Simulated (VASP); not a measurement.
# LaOsN3 (Pm-3m) in VASP: notebook, part 2 of 2

VASP 6.6.1. Earlier steps stand in the parts before.

### 6 Relaxation of cell and atoms, LDA

This run uses another cell than the first one, of 12.33 Å³/atom, 1.057 times its volume.

The input, INCAR:

```
ALGO = Normal ; EDIFF = 1E-7
EDIFFG = -0.01 ; ENCUT = 600
IBRION = 2 ; ISIF = 3
ISMEAR = 1 ; LASPH = T
LCHARG = F ; LREAL = F
LWAVE = F ; NELM = 80
NSW = 80 ; PREC = Accurate
SIGMA = 0.1
```

The input, KPOINTS:

```
k-points
0
Gamma
  7 7 7
```

The input, POSCAR:

```
LaOsN3
1.0
    3.9505550000      0.0000000000      0.0000000000
    0.0000000000      3.9505550000      0.0000000000
    0.0000000000      0.0000000000      3.9505550000
La Os N
1 1 3
Direct
    0.5000000000      0.5000000000      0.5000000000
    0.0000000000      0.0000000000      0.0000000000
    0.5000000000      0.0000000000      0.0000000000
    0.0000000000      0.5000000000      0.0000000000
    0.0000000000      0.0000000000      0.5000000000
```

Potentials or basis: VASP PAW LDA potentials, release 64 (La, Os, N).

Command:

```sh
> cat potpaw_LDA.64/La/POTCAR potpaw_LDA.64/Os/POTCAR potpaw_LDA.64/N/POTCAR > POTCAR
> mpirun -np 1 vasp_std > vasp.out
```

OUTCAR:

```text
EDIFF = 1E-7
   EDIFFG = -0.01
   ENCUT = 600
   IBRION = 2
   ISIF = 3
   ISMEAR = 1
   LASPH = T
   LREAL = F
   NELM = 80
   NSW = 80
   PREC = Accurate

 ion  position               nearest neighbor table
   1  0.500  0.500  0.500-   2 3.42   2 3.42   2 3.42   2 3.42   2 3.42   2 3.42   2 3.42   2 3.42

   2  0.000  0.000  0.000-   3 1.98   4 1.98   5 1.98   5 1.98   4 1.98   3 1.98   1 3.42   1 3.42
                             1 3.42   1 3.42   1 3.42   1 3.42   1 3.42   1 3.42
   3  0.500  0.000  0.000-   2 1.98   2 1.98
   4  0.000  0.500  0.000-   2 1.98   2 1.98
   5  0.000  0.000  0.500-   2 1.98   2 1.98

  LATTYP: Found a simple cubic cell.
 ALAT       =     3.9505550000

  Lattice vectors:

 A1 = (   3.9505550000,   0.0000000000,   0.0000000000)
 A2 = (   0.0000000000,   3.9505550000,   0.0000000000)
 A3 = (   0.0000000000,   0.0000000000,   3.9505550000)

Analysis of symmetry for initial positions (statically):
=====================================================================
 Subroutine PRICEL returns:
 Original cell was already a primitive cell.

 Routine SETGRP: Setting up the symmetry group for a
 simple cubic supercell.

 Subroutine GETGRP returns: Found 48 space group operations
 (whereof 48 operations were pure point group operations)
 out of a pool of 48 trial point group operations.

The static configuration has the point symmetry O_h .

Analysis of symmetry for dynamics (positions and initial velocities):
[... 168 lines left out ...]
  --------------------------------------------------------------------------------------
  -------------------------------------------------------------------------------------
  Total       -4.5139096     -4.5139096     -4.5139096     -0.0000000     -0.0000000      0.0000000
  in kB     -117.2975928   -117.2975928   -117.2975928     -0.0000000     -0.0000000      0.0000000
  external PRESSURE =    -117.2975928 kB  Pullay stress =       0.0000000 kB
[... 26 lines left out ...]
--------------------------------------- Ionic step        2  -------------------------------------------

 number of electron      33.9999996 magnetization

 E-fermi :  10.9332     XC(G=0): -13.0772

 val. band max:       10.9065834773   @ k =   0.2857   0.2857   0.1429
 cond. band min:      10.9642095102   @ k =   0.2857   0.2857   0.0000
 fundamental gap:      0.0576260329
 Fermi energy:        10.9332285203

 k-point     1 :       0.0000    0.0000    0.0000
  band No.  band energies     occupation
      1     -20.8606      2.00000
      2      -6.1818      2.00000
      3      -4.7071      2.00000
      4      -4.7071      2.00000
      5      -4.6462      2.00000
      6      -4.6462      2.00000
[... 546 lines left out ...]
--------------------------------------- Ionic step        4  -------------------------------------------

 number of electron      34.0000004 magnetization

 Free energy of the ion-electron system (eV)
  ---------------------------------------------------
  ext. energy  EPLUGINS =         0.00000000
  ---------------------------------------------------
  free energy    TOTEN  =       -48.07505025 eV

  energy without entropy =      -48.07365267  energy(sigma->0) =      -48.07458439

 E-fermi :   9.6423     XC(G=0): -12.6203

 val. band max:        9.6167756698   @ k =   0.2857   0.1429   0.1429
 cond. band min:       9.6708802537   @ k =   0.2857   0.2857   0.0000
 fundamental gap:      0.0541045839
 Fermi energy:         9.6423332022

 k-point     1 :       0.0000    0.0000    0.0000
  band No.  band energies     occupation
      1     -22.2353      2.00000
      2      -6.8524      2.00000
      3      -5.9668      2.00000
      4      -5.9668      2.00000
      5      -5.9668      2.00000
      6      -5.3080      2.00000
[... 501 lines left out ...]
  FREE ENERGIE OF THE ION-ELECTRON SYSTEM (eV)
  ---------------------------------------------------
  free  energy   TOTEN  =       -48.0750502524 eV

  energy  without entropy=      -48.0736526734  energy(sigma->0) =      -48.07458439

 reached required accuracy - stopping structural energy minimisation
```

It took 73 s on 1 thread of Intel Xeon Platinum 8259CL at 2.50GHz (Skylake/Cascade Lake), shared host; peak memory 0.19 GiB.

What came out:

- Free energy: -48.0751 eV
- Relaxed volume: 11.78 Å³/atom
- Relaxed cell: a = 3.890 Å, b = 3.890 Å, c = 3.890 Å, α = 90.00°, β = 90.00°, γ = 90.00°
- Space group after relaxing (to 0.05 Å): Pm-3m (No. 221)
- Energy gained by relaxing: 21.3 meV/atom
- Ionic steps: 4
- Pressure after relaxing: 0.0 GPa
- Band gap on the k mesh: zero (band 17 reaches 11.28 eV, above the bottom of band 18 at 8.54 eV)

Step by step:
```
step  energy change (eV)  largest force (eV/Å)  pressure (GPa)  volume (Å³)
   1              0.0000                0.0000          -11.73        61.66
   2              0.3204                0.0000           30.06        53.95
   3             -0.1062                0.0000           -0.37        58.95
   4             -0.1063                0.0000           -0.04        58.88
```

Final structure:
```cif
data_structure
_symmetry_space_group_name_H-M 'P 1'
_symmetry_Int_Tables_number 1
_cell_length_a 3.8904
_cell_length_b 3.8904
_cell_length_c 3.8904
_cell_angle_alpha 90.000
_cell_angle_beta 90.000
_cell_angle_gamma 90.000
_cell_volume 58.88
loop_
_atom_site_label
_atom_site_type_symbol
_atom_site_fract_x
_atom_site_fract_y
_atom_site_fract_z
_atom_site_occupancy
La1 La 0.50000 0.50000 0.50000 1
Os1 Os 0.00000 0.00000 0.00000 1
N1 N 0.50000 0.00000 0.00000 1
N2 N 0.00000 0.50000 0.00000 1
N3 N 0.00000 0.00000 0.50000 1
```

Levels at points of the mesh, in eV from the Fermi level:
```csv
k point,band 15,band 16,band 17,band 18,band 19,band 20
"(0.00, 0.00, 0.00)",-2.44,-2.44,-0.78,-0.78,-0.78,0.65
```

Caveat: spin-orbit coupling is left out, which moves the levels of the heavy elements.

### 7 Relaxation of cell and atoms, PBEsol

This run uses another cell than the first one, of 12.33 Å³/atom, 1.057 times its volume.

The input, INCAR:

```
ALGO = Normal ; EDIFF = 1E-7
EDIFFG = -0.01 ; ENCUT = 600
GGA = PS ; IBRION = 2
ISIF = 3 ; ISMEAR = 1
LASPH = T ; LCHARG = F
LREAL = F ; LWAVE = F
NELM = 100 ; NSW = 80
PREC = Accurate ; SIGMA = 0.1
```

KPOINTS is that of step 6.

POSCAR is that of step 6.

Potentials or basis: VASP PAW PBE potentials, release 64 (La, Os, N).

Command:

```sh
> cat potpaw_PBE.64/La/POTCAR potpaw_PBE.64/Os/POTCAR potpaw_PBE.64/N/POTCAR > POTCAR
> mpirun -np 1 vasp_std > vasp.out
```

Wall time 84 s (1 thread of Intel Xeon Platinum 8259CL at 2.50GHz (Skylake/Cascade Lake), shared host); peak memory 0.21 GiB.

It converged, with:

```yaml
Free_energy: -45.7127 eV
Relaxed_volume: 11.98 Å³/atom
Relaxed_cell: a = 3.913 Å, b = 3.913 Å, c = 3.913 Å, α = 90.00°, β = 90.00°, γ = 90.00°
Space_group_after_relaxing_to_0.05_Å: Pm-3m (No. 221)
Energy_gained_by_relaxing: 8.4 meV/atom
Ionic_steps: 3
Pressure_after_relaxing: -0.1 GPa
Band_gap_on_the_k_mesh: zero (band 17 reaches 11.09 eV, above the bottom of band 18 at 8.39 eV)
```

The path:
| step | energy change (eV) | largest force (eV/Å) | pressure (GPa) | volume (Å³) |
| --- | --- | --- | --- | --- |
| 1 | 0.0000 | 0.0000 | -7.35 | 61.66 |
| 2 | 0.1108 | 0.0000 | 16.40 | 56.75 |
| 3 | -0.0418 | 0.0000 | -0.13 | 59.91 |

Final structure:
```cif
data_structure
_symmetry_space_group_name_H-M 'P 1'
_symmetry_Int_Tables_number 1
_cell_length_a 3.9129
_cell_length_b 3.9129
_cell_length_c 3.9129
_cell_angle_alpha 90.000
_cell_angle_beta 90.000
_cell_angle_gamma 90.000
_cell_volume 59.91
loop_
_atom_site_label
_atom_site_type_symbol
_atom_site_fract_x
_atom_site_fract_y
_atom_site_fract_z
_atom_site_occupancy
La1 La 0.50000 0.50000 0.50000 1
Os1 Os 0.00000 0.00000 0.00000 1
N1 N 0.50000 0.00000 0.00000 1
N2 N 0.00000 0.50000 0.00000 1
N3 N 0.00000 0.00000 0.50000 1
```

Levels at points of the mesh, in eV from the Fermi level:
```
           k point  band 15  band 16  band 17  band 18  band 19  band 20
(0.00, 0.00, 0.00)    -2.37    -2.37    -0.76    -0.76    -0.76     0.65
```

Caveat: the PAW data sets were made with another functional, which shifts forces and pressure a little; spin-orbit coupling is left out, which moves the levels of the heavy elements.

### 8 The runs side by side

| task | level | potentials or basis | cell | cutoff (eV) | gap on the mesh (eV) | pressure (GPa) | relaxed volume (Å³/atom) |
| --- | --- | --- | --- | --- | --- | --- | --- |
| single point | LDA | VASP PAW LDA potentials, release 64 (La, Os, N) | a = 3.879 Å, 5 atoms | 520 | none | 2.6 | - |
| single point | PBEsol | VASP PAW PBE potentials, release 64 (La, Os, N) | a = 3.902 Å, 5 atoms | 520 | none | 2.2 | - |
| single point | BLYP+D3(BJ) | VASP PAW PBE potentials, release 64 (La, Os, N) | a = 3.940 Å, 5 atoms | 520 | none | 2.4 | - |
| relaxation of cell and atoms | BLYP+D3(BJ) | VASP PAW PBE potentials, release 64 (La, Os, N) | relaxed from a = 3.951 Å, 5 atoms | 600 | none | 0.0 | 12.35 |
| relaxation of cell and atoms | LDA | VASP PAW LDA potentials, release 64 (La, Os, N) | relaxed from a = 3.951 Å, 5 atoms | 600 | none | 0.0 | 11.78 |
| relaxation of cell and atoms | PBEsol | VASP PAW PBE potentials, release 64 (La, Os, N) | relaxed from a = 3.951 Å, 5 atoms | 600 | none | -0.1 | 11.98 |

Alike in all rows: no spin polarisation; k mesh 7 × 7 × 7; smearing methfessel-paxton 0.1 eV.

Caveats: spin-orbit coupling is left out, which moves the levels of the heavy elements; the PAW data sets were made with another functional, which shifts forces and pressure a little (some runs); pairwise dispersion overbinds metals, which lowers pressure and volume (some runs).

Absolute energies hang on the potentials; compare differences alone.
